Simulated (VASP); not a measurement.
# TaSeS (P3m1) in VASP: further runs

One crystal, TaSeS, is run at these levels: r2SCAN, PBEsol, LDA; tasks: phonons.

All numbers are computed with VASP 6.6.1; they aren't measurements. Logs are shortened: lines on timing, memory, paths and dates and some standing lists are left out, and cuts for length are marked.

### 1 The crystal as given

The structure is trigonal, space group P3m1 (No. 156). The conventional cell has a = 3.433 Å, b = 3.433 Å, c = 6.400 Å, α = 90.00°, β = 90.00°, γ = 120.00°. Ta (site symmetry 3m) has 3 S at 2.49 Å and 3 Se at 2.62 Å as nearest neighbours. Se (site symmetry 3m) has 3 Ta at 2.62 Å as nearest neighbours. Around S (site symmetry 3m) lie 3 Ta at 2.49 Å.

The cell comes from a database or a generator and needn't be the stable form of this composition.

### 2 Phonons, r2SCAN

Contents of POSCAR:

```
TaSeS
1.0
    3.4333277683      0.0000000000      0.0000000000
   -1.7166638842      2.9733490669      0.0000000000
    0.0000000000      0.0000000000      6.3999500000
Ta Se S
1 1 1
Direct
    0.0000000000      0.0000000000      0.0105970000
    0.6666666667      0.3333333333      0.7439080000
    0.3333333333      0.6666666667      0.2454950000
```

Contents of INCAR.step1:

```
SYSTEM = TaSeS
PREC     = Accurate       ! precision mode
ENCUT    = 600            ! plane-wave cutoff, eV
EDIFF    = 1E-8           ! SCF threshold, eV
ISMEAR   = 0              ! smearing method
SIGMA    = 0.05           ! smearing width, eV
LREAL    = .False.        ! projectors in reciprocal space
LASPH    = .True.         ! aspherical terms in the spheres
NELM     = 100            ! most SCF steps
ALGO     = Normal         ! electronic algorithm
ISIF     = 3              ! what is computed and relaxed
LWAVE    = .False.        ! write WAVECAR
LCHARG   = .False.        ! write CHGCAR
METAGGA  = R2SCAN         ! meta-GGA
LMIXTAU  = .True.       
IBRION   = 2              ! ionic algorithm
NSW      = 40             ! ionic steps
EDIFFG   = -0.002         ! ionic threshold
```

Contents of INCAR.step2:

```
SYSTEM = TaSeS
PREC     = Accurate       ! precision mode
ENCUT    = 600            ! plane-wave cutoff, eV
EDIFF    = 1E-8           ! SCF threshold, eV
ISMEAR   = 0              ! smearing method
SIGMA    = 0.05           ! smearing width, eV
LREAL    = .False.        ! projectors in reciprocal space
LASPH    = .True.         ! aspherical terms in the spheres
NELM     = 100            ! most SCF steps
ALGO     = Normal         ! electronic algorithm
ISIF     = 2              ! what is computed and relaxed
LWAVE    = .False.        ! write WAVECAR
LCHARG   = .False.        ! write CHGCAR
METAGGA  = R2SCAN         ! meta-GGA
LMIXTAU  = .True.       
IBRION   = 6              ! ionic algorithm
NFREE    = 2            
POTIM    = 0.015          ! step
NSW      = 1              ! ionic steps
```

Contents of KPOINTS:

```
regular mesh
0
Gamma
  7 7 3
  0 0 0
```

Potentials or basis: VASP PAW PBE potentials, release 64 (Ta_pv, Se, S).

Run with:

```sh
> cat potpaw_PBE.64/Ta_pv/POTCAR potpaw_PBE.64/Se/POTCAR potpaw_PBE.64/S/POTCAR > POTCAR
> cp INCAR.step1 INCAR
> mpirun -np 1 vasp_std > vasp.out
> cp CONTCAR POSCAR
> cp INCAR.step2 INCAR
> mpirun -np 1 vasp_std > vasp.out
```

OUTCAR:

```text
SYSTEM = TaSeS
   PREC = Accurate
   ENCUT = 600
   EDIFF = 1E-8
   ISMEAR = 0
   LREAL = .False.
   LASPH = .True.
   NELM = 100
   ISIF = 2
   METAGGA = R2SCAN
   IBRION = 6
   NFREE = 2
   POTIM = 0.015
   NSW = 1

 ion  position               nearest neighbor table
   1  0.000  0.000  0.011-   3 2.47   3 2.47   3 2.47   2 2.60   2 2.60   2 2.60
   2  0.667  0.333  0.744-   1 2.60   1 2.60   1 2.60
   3  0.333  0.667  0.245-   1 2.47   1 2.47   1 2.47

  LATTYP: Found a hexagonal cell.
 ALAT       =     3.4507412289
 C/A-ratio  =     1.8138431511

  Lattice vectors:

 A1 = (   3.4507412289,  -0.0000000000,  -0.0000000000)
 A2 = (  -1.7253706145,   2.9884295661,   0.0000000000)
 A3 = (  -0.0000000000,   0.0000000000,   6.2591033440)

Analysis of symmetry for initial positions (statically):
=====================================================================
 Subroutine PRICEL returns:
 Original cell was already a primitive cell.

 Routine SETGRP: Setting up the symmetry group for a
 hexagonal supercell.

 Subroutine GETGRP returns: Found  6 space group operations
 (whereof  6 operations were pure point group operations)
 out of a pool of 24 trial point group operations.

The static configuration has the point symmetry C_3v.

Analysis of symmetry for dynamics (positions and initial velocities):
=====================================================================
 Subroutine PRICEL returns:
 Original cell was already a primitive cell.

 Routine SETGRP: Setting up the symmetry group for a
 hexagonal supercell.

 Subroutine GETGRP returns: Found  6 space group operations
 (whereof  6 operations were pure point group operations)
 out of a pool of 24 trial point group operations.

The dynamic configuration has the point symmetry C_3v.

 Subroutine INISYM returns: Found  6 space group operations
 (whereof  6 operations are pure point group operations),
 and found     1 'primitive' translations

----------------------------------------------------------------------------------------

                                     Primitive cell

  volume of cell :      64.5457

  direct lattice vectors                    reciprocal lattice vectors
     3.450741229 -0.000000000 -0.000000000     0.289792811  0.167311957  0.000000000
    -1.725370614  2.988429566  0.000000000     0.000000000  0.334623915  0.000000000
    -0.000000000  0.000000000  6.259103344     0.000000000  0.000000000  0.159767293

  length of vectors
     3.450741229  3.450741229  6.259103344     0.334623915  0.334623915  0.159767293

  position of ions in fractional coordinates (direct lattice)
     0.000000000  0.000000000  0.010603417
     0.666666667  0.333333333  0.744363880
     0.333333333  0.666666667  0.245032703

  ion indices of the primitive-cell ions
   primitive index   ion index
                 1           1
                 2           2
                 3           3

----------------------------------------------------------------------------------------

 KPOINTS: regular mesh

Automatic generation of k-mesh.
 Grid dimensions read from file:
 generate k-points for:    7    7    3

 Generating k-lattice:

  Cartesian coordinates                     Fractional coordinates (reciprocal lattice)
     0.041398973  0.023901708  0.000000000     0.142857143 -0.000000000  0.000000000
     0.000000000  0.047803416  0.000000000    -0.000000000  0.142857143  0.000000000
     0.000000000  0.000000000  0.053255764     0.000000000 -0.000000000  0.333333333

  Length of vectors
     0.047803416  0.047803416  0.053255764

  Shift w.r.t. Gamma in fractional coordinates (k-lattice)
     0.000000000  0.000000000  0.000000000

 Subroutine IBZKPT returns following result:
 ===========================================

 Found     20 irreducible k-points:

 Following reciprocal coordinates:
            Coordinates               Weight
  0.000000  0.000000  0.000000      1.000000
  0.142857 -0.000000  0.000000      6.000000
  0.285714  0.000000  0.000000      6.000000
  0.428571 -0.000000 -0.000000      6.000000
  0.142857  0.142857 -0.000000      6.000000
  0.285714  0.142857  0.000000     12.000000
[... 12 lines left out ...]
  0.428571  0.142857  0.333333     12.000000
  0.285714  0.285714  0.333333     12.000000
   k-points           NKPTS =     20   k-points in BZ     NKDIM =     20   number of bands    NBANDS=     15
   number of dos      NEDOS =    301   number of ions     NIONS =      3
   total plane-waves  NPLWV =  39200
   dimension x,y,z NGX =    28 NGY =   28 NGZ =   50
   dimension x,y,z NGXF=    56 NGYF=   56 NGZF=  100
   ions per type =               1   1   1
   NGX,Y,Z   is equivalent  to a cutoff of  13.49, 13.49, 13.28 a.u.
   NGXF,Y,Z  is equivalent  to a cutoff of  26.98, 26.98, 26.56 a.u.
 SYSTEM =  TaSeS
   PREC   = accura    normal or accurate (medium, high low for compatibility)
   ISTART =      0    job   : 0-new  1-cont  2-samecut
   ICHARG =      2    charge: 1-file 2-atom 10-const
   ISPIN  =      1    spin polarized calculation?
   LNONCOLLINEAR =      F non collinear calculations
   LSORBIT =      F    spin-orbit coupling
   LASPH  =      T    aspherical Exc in radial PAW
   ENCUT  =  600.0 eV  44.10 Ry    6.64 a.u.   6.89  6.89 12.50*2*pi/ulx,y,z
   NELM   =    100;   NELMIN=  2; NELMDL=  0     # of ELM steps
   EDIFF  = 0.1E-07   stopping-criterion for ELM
   LREAL  =      F    real-space projection
   EDIFFG = 0.1E-06   stopping-criterion for IOM
   NSW    =     73    number of steps for IOM
   IBRION =      6    ionic relax: 0-MD 1-quasi-New 2-CG
   NFREE  =      2    steps in history (QN), initial steepest desc. (CG)
   ISIF   =      2    stress and relaxation
   ISYM   =      2    0-nonsym 1-usesym 2-fastsym
   POTIM  = 0.0150    time-step for ionic-motion
   TEBEG  =    0.0;   TEEND  =   0.0 temperature during run
   PSTRESS=    0.0 pullay stress
   NELECT =      23.0000    total number of electrons
   NUPDOWN=      -1.0000    fix difference up-down
   EMIN   =  10.00;   EMAX   =-10.00  energy-range for DOS
   EFERMI =   0.00;   METHOD = LEGACY
   ISMEAR =     0;   SIGMA  =   0.05  broadening in eV -4-tet -1-fermi 0-gaus
   EFERMI_NEDOS =   21; number of points for ismear=-14 and -15
   IALGO  =     38    algorithm
   IMIX   =      4    mixing-type and parameters
     AMIX     =   0.40;   BMIX     =  1.00
     AMIX_MAG =   1.60;   BMIX_MAG =  1.00
  volume/ion in A,a.u.               =      21.52       145.19
  Fermi-wavevector in a.u.,A,eV,Ry     =   1.160633  2.193278 18.327987  1.347069
  Thomas-Fermi vector in A             =   2.297214
   LORBIT       =      0    0 simple, 1 ext, 2 COOP (PROOUT), +10 PAW based schemes
   METAGGA = R2SCAN    functional components
   LHFCALC =     F    Hartree Fock is set to
   AEXX    =    0.0000 exact exchange contribution
   IVDW    =     0    specifies the selected vdW correction
   LEPSILON=     F    determine dielectric tensor
   LRPA    =     F    only Hartree local field effects (RPA)
 finite differences with symmetry
 non-spin polarized calculation
 Gauss-broadening in eV      SIGMA  =   0.05
  energy-cutoff  :      600.00
  volume of cell :       64.55
 maximum number of plane-waves:      2172
   NGX = 13   NGY = 13   NGZ = 25

--------------------------------------- Ionic step        1  -------------------------------------------

 number of electron      23.0000001 magnetization

 Free energy of the ion-electron system (eV)
  ---------------------------------------------------
  ext. energy  EPLUGINS =         0.00000000
  ---------------------------------------------------
  free energy    TOTEN  =       -73.97843609 eV

  energy without entropy =      -73.97488131  energy(sigma->0) =      -73.97665870

------------------------ aborting loop because EDIFF is reached ----------------------------------------

  FORCE on cell =-STRESS in cart. coord.  units (eV):
  Direction    XX          YY          ZZ          XY          YZ          ZX
  --------------------------------------------------------------------------------------
  -------------------------------------------------------------------------------------
  Total        0.0012882      0.0012882     -0.0051122     -0.0000000      0.0000000      0.0000000
  in kB        0.0319773      0.0319773     -0.1268958     -0.0000000      0.0000000      0.0000000
  external PRESSURE =      -0.0209804 kB  Pullay stress =       0.0000000 kB
[... 92 lines left out ...]
  FREE ENERGIE OF THE ION-ELECTRON SYSTEM (eV)
  ---------------------------------------------------
  free  energy   TOTEN  =       -73.9777763940 eV

  energy  without entropy=      -73.9742701188  energy(sigma->0) =      -73.97602326

[... ionic steps 4 to 10 ...]

--------------------------------------- Ionic step       11  -------------------------------------------

 number of electron      23.0000001 magnetization

------------------------ aborting loop because EDIFF is reached ----------------------------------------
[... 69 lines left out ...]
--------------------------------------- Ionic step       13  -------------------------------------------

 number of electron      23.0000001 magnetization

 Free energy of the ion-electron system (eV)
  ---------------------------------------------------
  ext. energy  EPLUGINS =         0.00000000
  ---------------------------------------------------
  free energy    TOTEN  =       -73.97705740 eV

  energy without entropy =      -73.97360181  energy(sigma->0) =      -73.97532960

 E-fermi :   4.7162     XC(G=0): -10.7262

 val. band max:        4.7088212378   @ k =   0.0000   0.1429   0.3333
 cond. band min:       4.7218296415   @ k =  -0.0000  -0.0000   0.3333
 fundamental gap:      0.0130084037
 Fermi energy:         4.7161659166

 k-point     1 :       0.0000    0.0000    0.0000
  band No.  band energies     occupation
      1     -32.0964      2.00000
      2     -32.0964      2.00000
      3     -32.0805      2.00000
      4     -10.9259      2.00000
      5      -9.2486      2.00000
      6      -2.2622      2.00000
      7       0.5370      2.00000
      8       0.5370      2.00000
      9       2.9971      2.00000
     10       4.0928      2.00000
     11       4.0928      2.00000
     12       4.7343      0.60751
     13       4.7343      0.60750
     14       4.8794      0.00000
[... 371 lines left out ...]
  FREE ENERGIE OF THE ION-ELECTRON SYSTEM (eV)
  ---------------------------------------------------
  free  energy   TOTEN  =       -73.9770574001 eV

  energy  without entropy=      -73.9736018085  energy(sigma->0) =      -73.97532960

 INTERNAL STRAIN TENSORS FROM DISPLACED ATOMS
 ============================================

 INTERNAL STRAIN TENSOR FOR ION    1 for displacements in x,y,z  (eV/Angst):
          X           Y           Z          XY          YZ          ZX
  --------------------------------------------------------------------------------
  x     0.00000    -0.00000    -0.00000    -1.24693    -0.00000     1.31277
  y    -1.24693     1.24693    -0.00000    -0.00000     1.31281    -0.00000
  z     0.91967     0.91967    -3.29823    -0.00000    -0.00000    -0.00000

 INTERNAL STRAIN TENSOR FOR ION    3 for displacements in x,y,z  (eV/Angst):
          X           Y           Z          XY          YZ          ZX
  --------------------------------------------------------------------------------
  x    -0.00000     0.00000     0.00000     7.87300     0.00000   -11.59304
  y     7.87300    -7.87300     0.00000     0.00000   -11.59305     0.00000
  z   -12.45768   -12.45768   -19.47692     0.00000     0.00000     0.00000

 Eigenvectors and eigenvalues of the dynamical matrix
 ----------------------------------------------------

   1 f  =   10.368911 THz    65.149789 2PiTHz  345.869642 cm-1    42.882351 meV
             X         Y         Z           dx          dy          dz
     -0.000000  0.000000  0.066368     0.000000    0.000000   -0.405847
      1.725371  0.996143  4.659050     0.000000    0.000000    0.032262
     -0.000000  1.992286  1.533685    -0.000000   -0.000000    0.913371
[... 43 lines left out ...]
   9 f/i=    0.035677 THz     0.224166 2PiTHz    1.190058 cm-1     0.147548 meV
             X         Y         Z           dx          dy          dz
     -0.000000  0.000000  0.066368     0.259692   -0.748369    0.000000
      1.725371  0.996143  4.659050     0.168667   -0.486058    0.000000
     -0.000000  1.992286  1.533685     0.107639   -0.310190    0.000000

 ELASTIC MODULI CONTR FROM IONIC RELAXATION (kBar)
 Direction    XX          YY          ZZ          XY          YZ          ZX
 --------------------------------------------------------------------------------
 XX        -859.7400   -141.4654   -871.9173      0.0000    540.0720     -0.0000
 YY        -141.4654   -859.7400   -871.9173      0.0000   -540.0720      0.0000
 ZZ        -871.9173   -871.9173  -1545.8000      0.0000      0.0000      0.0000
 XY           0.0000      0.0000      0.0000   -359.1373      0.0000    540.0727
 YZ         540.0720   -540.0720      0.0000      0.0000   -813.4236      0.0000
 ZX          -0.0000      0.0000      0.0000    540.0727      0.0000   -813.4259
 --------------------------------------------------------------------------------
```

Run time: 43 min. Hardware: 1 thread of Intel Xeon Platinum 8488C (Sapphire Rapids), shared host; peak memory 0.37 GiB.

What came out:

```yaml
Relaxed_volume: 21.52 Å³/atom
Relaxed_cell: a = 3.451 Å, b = 3.451 Å, c = 6.259 Å, α = 90.00°, β = 90.00°, γ = 120.00°
Space_group_after_relaxing_to_0.05_Å: P3m1 (No. 156)
Highest_phonon_frequency_at_Γ_LO-TO_splitting_left_out: 346 cm⁻¹
```

Step by step:
```
step  energy change (eV)  largest force (eV/Å)  pressure (GPa)  volume (Å³)
   1              0.0000                0.4284           -1.80        65.33
   2              0.0126                0.6182            4.16        63.04
   3             -0.0107                0.0201            0.48        64.40
   4             -0.0141                0.0498            0.12        64.72
   5             -0.0147                0.0752           -0.11        64.92
   6             -0.0148                0.0514            0.07        64.84
   7             -0.0148                0.0244            0.01        64.87
   8             -0.0148                0.0121           -0.07        64.87
   9             -0.0148                0.0132           -0.09        64.87
  10             -0.0149                0.0142           -0.08        64.85
  11             -0.0149                0.0174           -0.05        64.78
  12             -0.0149                0.0237            0.01        64.64
  13             -0.0150                0.0016            0.02        64.60
  14             -0.0150                0.0145            0.03        64.58
  15             -0.0150                0.0097           -0.02        64.59
  16             -0.0150                0.0071           -0.05        64.59
  17             -0.0150                0.0084            0.01        64.55
  18             -0.0150                0.0040            0.00        64.56
  19             -0.0150                0.0033            0.00        64.56
  20             -0.0150                0.0022           -0.02        64.57
  21             -0.0150                0.0027           -0.01        64.57
  22             -0.0150                0.0030           -0.01        64.56
  23             -0.0150                0.0028            0.00        64.56
  24             -0.0150                0.0028            0.00        64.55
  25             -0.0150                0.0027            0.01        64.55
  26             -0.0150                0.0008            0.00        64.55
```

Final structure:
```
Ta Se S
1.0
     3.45074    0.00000    0.00000
    -1.72537    2.98843    0.00000
     0.00000    0.00000    6.25910
Ta Se S
1 1 1
Direct
  0.00000 0.00000 0.01060
  0.66667 0.33333 0.74436
  0.33333 0.66667 0.24503
```

Phonon frequencies in cm⁻¹ (negative: imaginary):
```tsv
q point	frequencies
(0.000, 0.000, 0.000)	-1 -1 0 134 134 234 234 250 346
```

Caveat: the PAW data sets were made with another functional, which shifts forces and pressure a little. Spin-orbit coupling is left out, which matters for the levels of Ta.

(Continued in part 2 of 2.)
